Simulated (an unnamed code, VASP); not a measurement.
# Cross-check of CsCaF3 (Pm-3m) between VASP and the unnamed code

Aim: how closely do two programs agree when they are given the same cell, functional and k mesh? The cell is taken from a series of runs on this material, whose earlier steps may have relaxed, scaled, displaced or heated it; both programs get it as it stands.

Main program and level: unnamed code; plane waves, with VASP 6.6.1 beside it; r2SCAN.

## Step 1: The structure

It takes space group Pm-3m (No. 221, cubic). The conventional cell has a = 4.521 Å, b = 4.521 Å, c = 4.521 Å, α = 90.00°, β = 90.00°, γ = 90.00°. Nearest to Cs lie 12 F at 3.20 Å. Nearest to Ca lie 6 F at 2.26 Å. Nearest to F lie 2 Ca at 2.26 Å and 4 Cs at 3.20 Å. Farther neighbours and most contacts between anions are not listed.

## Step 2: unnamed code: relaxation of cell and atoms, r2SCAN

The unnamed code runs on its default PAW (the set named soft_2) files.

The relaxed volume is the usual yardstick between codes: in a stiff, nearly cubic crystal its relative difference is about their pressure difference at one cell divided by the bulk modulus.

Input file input.yaml:

```yaml
crystal:
  lattice:
    - [4.520531, 0.0, 0.0]
    - [0.0, 4.520531, 0.0]
    - [0.0, 0.0, 4.520531]
  atoms:
    - { symbol: Cs, position: [0.0, 0.0, 0.0] }
    - { symbol: Ca, position: [0.5, 0.5, 0.5] }
    - { symbol: F, position: [0.0, 0.5, 0.5] }
    - { symbol: F, position: [0.5, 0.0, 0.5] }
    - { symbol: F, position: [0.5, 0.5, 0.0] }
basis:
  ecutwfc: 500
  xc_grid: 2
hamiltonian:
  xc: r2scan
kpoints:
  mp_grid: { grid: [6, 6, 6] }
scf:
  occupations: { method: fermi_dirac, width: 0.01 }
  max_iter: 150
output:
  forces: true
  stress: true
relax:
  f_tol: 0.01
  max_steps: 60
  cell: {}
checkpoint:
  write: "../r2scan.run"
  compress: false
  write_wavefunctions: false
  write_every: 100000
```

Run with:

```sh
$ dft run input.yaml --threads 1 --pin off --max-ram 2355MiB --backend cpu --events-out ev --progress --plain --runs-dir out
```

Numbers of over 12 decimals in the logs are rounded to 6 here.

The program printed:

```text
Engine: dft, aarch64-unknown-linux-gnu
Pseudopotentials: kind: paw
Pseudopotential: Cs, paw, valence charge 9, recommended cutoff 500 eV (meta_gga), Cs.paw
Pseudopotential: Ca, paw, valence charge 10, recommended cutoff 500 eV (meta_gga), Ca.paw
Pseudopotential: F, paw, valence charge 7, recommended cutoff 500 eV (meta_gga), F.paw
Functional definition: r2SCAN
  parameter k0 = 0.174
  parameter k1 = 0.065
  parameter a1 = 4.9479
  exchange = r2scan_x(k0 = k0, k1 = k1, a1 = a1)
  correlation = r2scan_c
Crystal: 5 atoms, lattice volume = 92.378 Å³
Basis set: ecut = 500 eV, 2325 PW (Γ), exchange–correlation on 72×72×72 points (8 copies of the dense FFT grid, shifted against one another)
Bands: 25, of which v1, the nominal top of the filled ones, is band 20 counted from 1 (19 counted from 0)
Symmetry: 48 space group operations
Space group: Pm-3m (ITA 221), of the structure as read, at distance tolerance 4.5e-5 Å
k-points: 20 of 216
Non-local potential: Cs, projectors of the file, l = 0: 3, l = 1: 2, l = 2: 2, l = 3: 2
Non-local potential: Ca, projectors of the file, l = 0: 3, l = 1: 2, l = 2: 2
Non-local potential: F, projectors of the file, l = 0: 2, l = 1: 2, l = 2: 1
PAW form: soft (Blöchl's): semilocal exchange-correlation on the pseudo side does not see the compensation charge
PAW frozen core: Cs, regenerated for the run's functional (the file was generated under x = pbe(κ = 0.804, μ = 0.219515), c = pbe(β = 0.066725))
PAW frozen core: Ca, regenerated for the run's functional (the file was generated under x = pbe(κ = 0.804, μ = 0.219515), c = pbe(β = 0.066725))
PAW frozen core: F, regenerated for the run's functional (the file was generated under x = pbe(κ = 0.804, μ = 0.219515), c = pbe(β = 0.066725))
PAW one-centre angular grid: Cs, 302 points (default); XC on 160 Gauss nodes
PAW one-centre angular grid: Ca, 302 points (default); XC on 160 Gauss nodes
PAW one-centre angular grid: F, 302 points (default); XC on 160 Gauss nodes
Initial density: superposition of atomic densities (neutral atoms: chi_scale 0, normalization atom), corrected by the library's trained network
Initial wavefunctions: pseudopotential atomic-orbital guess
Functional: x = r2scan, c = r2scan; τ floored in thin density (d = 2e-4 eV/Å³)
SCF iter   1: F=—  HF=-9946.755990 eV  |F-HF|=—  |Δ(HF+E_count)|=         —  Δρ=7.88e-3  dr2=6.02e-2  dr2_τ=9.22e-2  ethr=1.77e-3  ⟨swp⟩=9.9  Hψ=2966  notcnv=0
preconditioner: auto → Resta (q_TF=auto, 2.373 Å⁻¹)  ε∞=2.8  [insulator: Δε(μ)=8.323 eV  Ē_g=17.991 eV  σ=0.010 eV  W_gap=1.00  n_scr=18 (ndim 8)  ℏωp=23.8 eV  f_vac=0.027  D(μ)=0.00/eV (n_scr^D=0)  ε∞_Penn≈2.8]
SCF iter   2: F=—  HF=-9946.867896 eV  |F-HF|=—  |Δ(HF+E_count)|=   1.12e-1  Δρ=3.49e-3  dr2=6.72e-3  dr2_τ=1.11e-3  ethr=1.51e-4  ⟨swp⟩=2.4  Hψ=1131  notcnv=0  defer=20
SCF iter   3: F=—  HF=-9946.865888 eV  |F-HF|=—  |Δ(HF+E_count)|=   2.01e-3  Δρ=1.22e-3  dr2=1.07e-3  dr2_τ=1.36e-4  ethr=1.68e-5  ⟨swp⟩=2.8  Hψ=882  notcnv=0
automatic band count: iteration 3 solves 24 bands in place of 25: the levels show a gap, and the empty bands left out lie too high to hold charge; the band table lists the bands solved (type scf.n_extra_bands for more)
SCF iter   4: F=—  HF=-9946.865535 eV  |F-HF|=—  |Δ(HF+E_count)|=   3.53e-4  Δρ=2.98e-4  dr2=3.78e-5  dr2_τ=8.39e-6  ethr=2.67e-6  ⟨swp⟩=2.4  Hψ=869  notcnv=0
SCF iter   5: F=—  HF=-9946.865546 eV  |F-HF|=—  |Δ(HF+E_count)|=   1.06e-5  Δρ=5.17e-5  dr2=2.36e-6  dr2_τ=1.69e-7  ethr=9.45e-8  ⟨swp⟩=2.0  Hψ=819  notcnv=0
SCF iter   6: F=—  HF=-9946.865546 eV  |F-HF|=—  |Δ(HF+E_count)|=   2.42e-7  Δρ=1.96e-5  dr2=3.56e-7  dr2_τ=2.66e-8  ethr=5.90e-9  ⟨swp⟩=2.0  Hψ=817  notcnv=0
SCF iter   7: F=-9946.865546 eV  HF=-9946.865546 eV  |F-HF|=1.64e-8  |Δ(HF+E_count)|=   2.96e-8  Δρ=4.80e-6  dr2=2.17e-8  dr2_τ=6.67e-10  ethr=2.50e-10  ⟨swp⟩=4.0  Hψ=1730  notcnv=0
SCF 1 converged in 7 iterations: F = -9946.865546 eV  dr2 = 2.17e-8
  greatest PAW one-centre occupation: 0.995 electrons in one spin orbital (limit 2), on the Ca atom at site 1 (counted from 0), in its partial waves of l = 0
relax step   1: F+E_penalty+E_count = -9946.86554601 eV  Δ(F+E_penalty+E_count) = +0.000e0 eV  max|allowed force component| = 2.785e-29 eV/Å  Δτ_max = 0.0000 Å  P = -0.124 GPa  Ω = 92.378 Å³  (7 SCF iters, dr2 threshold 1.00e-7 eV, accepted)
[...]
relax step   2: F+E_penalty+E_count = -9946.86571631 eV  Δ(F+E_penalty+E_count) = -1.703e-4 eV  max|allowed force component| = 1.072e-29 eV/Å  Δτ_max = 0.0000 Å  P = -0.010 GPa  Ω = 92.184 Å³  energy of the carried Pulay correction = +8.899e-5 eV  (5 SCF iters, dr2 threshold 3.82e-8 eV, accepted)
[...]
relax step   3: F+E_penalty+E_count = -9946.86565474 eV  Δ(F+E_penalty+E_count) = +6.157e-5 eV  max|allowed force component| = 1.024e-29 eV/Å  Δτ_max = 0.0000 Å  P = -0.009 GPa  Ω = 92.184 Å³  stress off target by 9.10e-3 GPa  SCF on the basis re-selected at this cell (its energy is not comparable with the rows above)  (4 SCF iters)
basis re-selected at this cell: Δ(F+E_penalty+E_count) = +6.157e-5 eV, ΔP = +0.001 GPa vs the last step (what re-selecting the basis moved, of the pressure what is left beyond the Pulay correction that the steps carried, after the strain that the cell walked since its last selection, with what the two solves' SCF thresholds leave and, on support functions, any second-order correction that the steps lacked; it is no m [...]
SCF converged after 4 iterations
Free energy (F): -9946.865655 eV
Harris-Foulkes:  -9946.865655 eV  (|F-HF|=5.46e-12)
Internal energy: -9946.865655 eV  (E = F + TS)
E sigma→0 (E₀):  -9946.865655 eV
Fermi energy:    6.171795 eV
--- Per-component energies (eV) ---
  E_band       = -283.520420
  E_kinetic    = 1048.746887
  E_local      = -2882.732719  (includes V_loc(G=0)·N_el)
  E_nonlocal   = 310.422859
  E_hartree    = 1085.163697
  E_xc         = -540.908350
  E_vxc        = -686.096335  (∫ρ·V_xc dr)
  E_paw        = -6565.854471  (= ΣΔE_a)
  E_vpaw       = -288.764369  (= ΣTr[D̂ρ^β])
  E_aug_tail   = 0.003154  (compensation charges beyond the density's cutoff)
  E_vtau       = 44.572681  (kinetic-family band-sum trace: ∫τ·v_τ [+ j·A + Jᵃ·Aᵃ] dr)
  E_ewald      = -2401.441752
  E_core_change = -0.264961  (= ΣΔE_core)
  E_smearing   = -0.000000  (= −TS)
  E_closure    = 0.000000  (closes the sum)
  Σ components = -9946.865655   (vs F -9946.865655, Δ=0.00e0)
--- Forces (eV/Å), atoms counted from 1 ---
  atom   1  Cs     0.00000000     0.00000000    -0.00000000
  atom   2  Ca    -0.00000000    -0.00000000    -0.00000000
  atom   3  F      0.00000000    -0.00000000     0.00000000
  atom   4  F      0.00000000    -0.00000000     0.00000000
  atom   5  F     -0.00000000    -0.00000000     0.00000000
  max |Σ_I F_I| component: 1.43e-29 eV/Å
--- Stress (GPa, compression-positive) ---
       -0.009103      -0.000000       0.000000
       -0.000000      -0.009103      -0.000000
        0.000000      -0.000000      -0.009103
  P = ⅓ Tr σ = -0.0091 GPa (-0.091 kbar)
--- Relaxed structure (2 steps of the walk, 2 accepted, 1 SCFs on fresh bases) ---
  F+E_penalty+E_count = -9946.86565474 eV   max|allowed force component| = 1.024e-29 eV/Å   (the final SCF, on the basis selected at the relaxed cell)
  cell:  # Å, volume = 92.1836 Å³
    - [4.517359, 0, 0]
    - [0, 4.517359, 0]
    - [0, 0, 4.517359]
  atoms:
    - { symbol: Cs, position: [0, 0, 0] }
    - { symbol: Ca, position: [0.5, 0.5, 0.5] }
    - { symbol: F, position: [0, 0.5, 0.5] }
    - { symbol: F, position: [0.5, 0, 0.5] }
    - { symbol: F, position: [0.5, 0.5, 0] }
```

Wall time 40 s (1 thread of Arm Neoverse N1, shared host).

## Step 3: VASP: relaxation of cell and atoms, r2SCAN

The same cell, functional, mesh and smearing now go to VASP, with its own data sets.

Lines of VASP's logs that name or quote its potential files are left out.

Input file INCAR:

```
SYSTEM = CsCaF3
PREC = Accurate
ENCUT = 660
EDIFF = 1E-07
NELM = 120
ISMEAR = -1
SIGMA = 0.01
LREAL = .FALSE.
ALGO = Normal
METAGGA = R2SCAN
LASPH = .TRUE.
NBANDS = 26
LORBIT = 11
LWAVE = .FALSE.
LCHARG = .FALSE.
ISIF = 3
IBRION = 2
NSW = 80
EDIFFG = -0.005
GGA_COMPAT = .FALSE.
NELMIN = 4
EFERMI = MIDGAP
LMIXTAU = .TRUE.
KPAR = 2
```

Input file POSCAR:

```
CsCaF3
1.0
    4.5205310000      0.0000000000      0.0000000000
    0.0000000000      4.5205310000      0.0000000000
    0.0000000000      0.0000000000      4.5205310000
Cs Ca F
1 1 3
Direct
    0.0000000000      0.0000000000      0.0000000000
    0.5000000000      0.5000000000      0.5000000000
    0.0000000000      0.5000000000      0.5000000000
    0.5000000000      0.0000000000      0.5000000000
    0.5000000000      0.5000000000      0.0000000000
```

Input file KPOINTS:

```
Automatic mesh
0
Gamma
6 6 6
0 0 0
```

The projector-augmented-wave data sets are Cs_sv, Ca_sv and F (PBE family, release 64).

Run with:

```sh
$ mpirun -np 2 vasp_std
```

The program printed:

```text
[banner, memory and clock lines left out]
running    2 mpi-ranks, on    1 nodes
 distrk:  each k-point on    1 cores,    2 groups
 distr:  one band on    1 cores,    1 groups

 POSCAR found type information on POSCAR CsCaF
 POSCAR found :  3 types and       5 ions
|                                                                             |
|               ----> ADVICE to this user running VASP <----                  |
|                                                                             |
|     You enforced a specific xc type in the INCAR file but a different       |
|     [... a line on the potential file left out ...]
|     I HOPE YOU KNOW WHAT YOU ARE DOING!                                     |
|                                                                             |

 LDA part: xc-table for (None), standard interpolation
 POSCAR, INCAR and KPOINTS ok, starting setup
 FFT: planning ... GRIDC
 FFT: planning ... GRID_SOFT
 FFT: planning ... GRID
 WAVECAR not read
 entering main loop
       N       E                     dE             d eps       ncg     rms          rms(c)
DAV:   1     0.374934080373E+03    0.37493E+03   -0.25140E+04  1040   0.182E+03
DAV:   2    -0.432011424794E+02   -0.41814E+03   -0.40913E+03  1286   0.420E+02
DAV:   3    -0.721143476143E+02   -0.28913E+02   -0.28841E+02  1244   0.117E+02
DAV:   4    -0.739202060997E+02   -0.18059E+01   -0.18023E+01  2004   0.166E+01
DAV:   5    -0.739300259439E+02   -0.98198E-02   -0.98192E-02  1268   0.121E+00    0.886E+00
DAV:   6    -0.632942246034E+02    0.10636E+02   -0.60204E+00  1318   0.208E+01    0.317E+00
DAV:   7    -0.590700684607E+02    0.42242E+01   -0.22747E+00  1244   0.132E+01    0.222E+00
DAV:   8    -0.656654085155E+02   -0.65953E+01   -0.14946E+00  1162   0.118E+01    0.871E-01
DAV:   9    -0.589991139023E+02    0.66663E+01   -0.10730E+00  1246   0.776E+00    0.104E+00
DAV:  10    -0.600148206269E+02   -0.10157E+01   -0.99890E-01  1048   0.726E+00    0.613E-01
DAV:  11    -0.599875584346E+02    0.27262E-01   -0.23149E-02  1204   0.135E+00    0.502E-01
DAV:  12    -0.599473578933E+02    0.40201E-01   -0.12636E-02  1140   0.863E-01    0.220E-01
DAV:  13    -0.600302092506E+02   -0.82851E-01   -0.44562E-02  1052   0.223E+00    0.144E-01
DAV:  14    -0.600294254878E+02    0.78376E-03   -0.13234E-03  1652   0.287E-01    0.120E-01
[...]
DAV:  22    -0.600342325007E+02   -0.38104E-04   -0.32058E-05  1076   0.595E-02    0.891E-03
DAV:  23    -0.600342433004E+02   -0.10800E-04   -0.76074E-06  1074   0.288E-02    0.716E-03
DAV:  24    -0.600342413904E+02    0.19100E-05   -0.25457E-06  1206   0.134E-02    0.343E-03
DAV:  25    -0.600342433677E+02   -0.19773E-05   -0.18541E-06  1072   0.132E-02    0.918E-04
DAV:  26    -0.600342432269E+02    0.14079E-06   -0.19339E-07  1050   0.441E-03    0.590E-04
DAV:  27    -0.600342431179E+02    0.10903E-06   -0.53830E-08   752   0.205E-03    0.199E-04
DAV:  28    -0.600342434204E+02   -0.30251E-06   -0.80311E-08   756   0.303E-03    0.567E-05
DAV:  29    -0.600342434334E+02   -0.13081E-07   -0.10789E-08   550   0.103E-03
   1 F= -.60034243E+02 E0= -.60034243E+02  d E =-.600342E+02
 curvature:   0.00 expect dE= 0.000E+00 dE for cont linesearch  0.000E+00
 trial: gam= 0.00000 g(F)=  0.000E+00 g(S)=  0.463E-04 ort = 0.000E+00 (trialstep = 0.100E+01)
 search vector abs. value=  0.463E-04
 bond charge predicted
       N       E                     dE             d eps       ncg     rms          rms(c)
DAV:   1    -0.600347262715E+02   -0.48285E-03   -0.10498E-02  1044   0.806E-01    0.161E-01
DAV:   2    -0.600343116465E+02    0.41462E-03   -0.18152E-03  1096   0.284E-01    0.385E-02
DAV:   3    -0.600342691282E+02    0.42518E-04   -0.75133E-05  1192   0.812E-02    0.178E-02
DAV:   4    -0.600342290433E+02    0.40085E-04   -0.68191E-05  1370   0.861E-02    0.520E-03
DAV:   5    -0.600342561921E+02   -0.27149E-04   -0.72174E-06  1436   0.209E-02    0.559E-03
DAV:   6    -0.600342125395E+02    0.43653E-04   -0.76342E-06  1056   0.260E-02    0.363E-03
DAV:   7    -0.600342027484E+02    0.97910E-05   -0.23223E-06  1248   0.159E-02    0.580E-03
DAV:   8    -0.600342646535E+02   -0.61905E-04   -0.30326E-05  1044   0.571E-02    0.466E-03
DAV:   9    -0.600342653039E+02   -0.65043E-06   -0.35444E-07  1348   0.466E-03    0.389E-03
DAV:  10    -0.600342657043E+02   -0.40034E-06   -0.28163E-08   774   0.170E-03    0.353E-03
DAV:  11    -0.600342670106E+02   -0.13063E-05   -0.19259E-07   914   0.393E-03    0.887E-04
DAV:  12    -0.600342672491E+02   -0.23848E-06   -0.28697E-08   534   0.161E-03    0.533E-04
DAV:  13    -0.600342672574E+02   -0.83051E-08   -0.15568E-08   548   0.130E-03
   2 F= -.60034267E+02 E0= -.60034267E+02  d E =-.238239E-04
 trial-energy change:   -0.000024  1 .order   -0.000025   -0.000046   -0.000003
 step:   1.0788(harm=  1.0690)  dis= 0.00000  next Energy=   -60.034267 (dE=-0.239E-04)
 reached required accuracy - stopping structural energy minimisation
```

Hardware: 2 MPI ranks of Intel Xeon Platinum 8259CL at 2.50GHz (Skylake/Cascade Lake), shared host.

OUTCAR, selected parts (step 3):

```text
ion  position               nearest neighbor table
   1  0.000  0.000  0.000-
   2  0.500  0.500  0.500-   3 2.26   4 2.26   5 2.26   5 2.26   4 2.26   3 2.26
   3  0.000  0.500  0.500-   2 2.26   2 2.26
   4  0.500  0.000  0.500-   2 2.26   2 2.26
   5  0.500  0.500  0.000-   2 2.26   2 2.26

  LATTYP: Found a simple cubic cell.
 ALAT       =     4.5205310000

 Subroutine GETGRP returns: Found 48 space group operations
 (whereof 48 operations were pure point group operations)

The static configuration has the point symmetry O_h .

 Found     20 irreducible k-points:

   k-points           NKPTS =     20   k-points in BZ     NKDIM =     20   number of bands    NBANDS=     26

   dimension x,y,z NGX =    40 NGY =   40 NGZ =   40
   dimension x,y,z NGXF=    80 NGYF=   80 NGZF=   80

   ENCUT  =  660.0 eV  48.51 Ry    6.96 a.u.   9.47  9.47  9.47*2*pi/ulx,y,z

   NELECT =      40.0000    total number of electrons

 k-points in reciprocal lattice and weights: Automatic mesh
   0.00000000  0.00000000  0.00000000       0.005
   0.16666667  0.00000000  0.00000000       0.028
   0.33333333  0.00000000  0.00000000       0.028
   0.50000000  0.00000000  0.00000000       0.014
   0.16666667  0.16666667  0.00000000       0.056
   0.33333333  0.16666667  0.00000000       0.111
   0.50000000  0.16666667  0.00000000       0.056
   0.33333333  0.33333333  0.00000000       0.056
   0.50000000  0.33333333  0.00000000       0.056
[...]
0.50000000  0.50000000  0.33333333       0.028
   0.50000000  0.50000000  0.50000000       0.005

 average (electrostatic) potential at core
       1 -54.3219       2 -50.0951       3 -81.5700       4 -81.5700       5 -81.5700

 E-fermi :   1.7534

 k-point     1 :       0.0000    0.0000    0.0000
  band No.  band energies     occupation
    ...
     16      -2.6266      2.00000
     17      -2.6266      2.00000
     18      -2.2709      2.00000
     19      -2.2709      2.00000
     20      -2.2709      2.00000
     21       5.7542      0.00000
     22       6.5738      0.00000
     23       6.5738      0.00000
     24       7.0814      0.00000
     25       7.0814      0.00000
    ...

 k-point     2 :       0.1667    0.0000    0.0000
  band No.  band energies     occupation
    ...
     16      -2.6566      2.00000
     17      -2.6566      2.00000
     18      -2.4630      2.00000
     19      -2.3148      2.00000
     20      -2.3148      2.00000
     21       6.1546      0.00000
     22       6.7808      0.00000
     23       6.9813      0.00000
     24       7.1820      0.00000
     25       7.2975      0.00000
    ...

 k-point     3 :       0.3333    0.0000    0.0000
  band No.  band energies     occupation
    ...
     16      -2.7367      2.00000
     17      -2.6567      2.00000
     18      -2.6567      2.00000
     19      -2.4156      2.00000
     20      -2.4156      2.00000
     21       6.8968      0.00000
     22       7.2512      0.00000
     23       7.4224      0.00000
     24       7.8171      0.00000
     25       7.8171      0.00000
    ...

  Total        0.0025818      0.0025818      0.0025818     -0.0000000     -0.0000000      0.0000000
  in kB        0.0447267      0.0447267      0.0447267     -0.0000000     -0.0000000      0.0000000
  external PRESSURE =       0.0447267 kB  Pullay stress =       0.0000000 kB

  energy-cutoff  :      660.00
  volume of cell :       92.48
      direct lattice vectors                 reciprocal lattice vectors
     4.522275949  0.000000000 -0.000000000     0.221127594  0.000000000 -0.000000000
    -0.000000000  4.522275949 -0.000000000     0.000000000  0.221127594  0.000000000
     0.000000000 -0.000000000  4.522275949     0.000000000  0.000000000  0.221127594

 POSITION                                       TOTAL-FORCE (eV/Angst)
 -----------------------------------------------------------------------------------
      0.00000      0.00000      0.00000         0.000000     -0.000000      0.000000
      2.26114      2.26114      2.26114        -0.000000      0.000000      0.000000
     -0.00000      2.26114      2.26114        -0.000000      0.000000      0.000000
      2.26114     -0.00000      2.26114         0.000000      0.000000      0.000000
      2.26114      2.26114     -0.00000         0.000000     -0.000000      0.000000
 -----------------------------------------------------------------------------------
    total drift:                                0.000000      0.000000     -0.000000

  FREE ENERGIE OF THE ION-ELECTRON SYSTEM (eV)
  ---------------------------------------------------
  free  energy   TOTEN  =       -60.0342672574 eV

  energy  without entropy=      -60.0342672574  energy(sigma->0) =      -60.03426726

 reached required accuracy - stopping structural energy minimisation

 total charge
# of ion       s       p       d       tot
------------------------------------------
    1        1.848   4.729   0.025   6.602
    2        2.024   5.881   0.230   8.136
    3        1.731   4.399   0.000   6.130
    4        1.731   4.399   0.000   6.130
    5        1.731   4.399   0.000   6.130
--------------------------------------------------
tot          9.065  23.806   0.256  33.128

[... 3 further parts left out ...]
```

The run keeps the 48 symmetry operations of its start, so it cannot find a distortion of lower symmetry.

## Step 4: Comparison

Known differences besides the potentials themselves: VASP keeps PBE cores, the unnamed code makes them for the functional; the cutoff is 500 eV in the unnamed code and 660 eV in VASP; the unnamed code adds a Pulay correction to the stress that steers its cell, VASP none; in our runs with r2SCAN, forces from VASP's data set Ca_sv part from the unnamed code's all-electron ones, so neither program is the reference here. Total energies have different zeros and are not compared.

Compared:

| quantity | unnamed code | VASP | difference |
| --- | --- | --- | --- |
| volume (Å³) | 92.18 | 92.48 | -0.33 % |
| edge a after relaxation, in the typed setting (Å) | 4.517 | 4.522 | -0.11 % |

## Step 5: Summary of results

```json
{"difference in volume (relaxation of cell and atoms, r2SCAN)": "-0.33 %"}
```

**Reading.** The difference in volume is -0.33 % (relaxation of cell and atoms, r2SCAN), within the 1.2 % picked in this series as the mark of a large difference, as far as the stopping tolerances let one tell. Such differences can come from data sets, numerical settings and the points named under the comparisons, not from the functional's error against experiment.

[Lines on the potential files, build, host, timing and source positions are cut from VASP's logs without a mark.]

[Logs are printed without paths, hosts, clocks, repeated set-up lines and the standing remarks that a program may print on its own settings, such as how far it seeks lower states.]

[Hosts, paths, dates, database ids (printed as entryN), source tags and the programs' standing remarks are cut or masked in the printed files.]

[VASP runs that did not converge can be left out without a line of their own.]
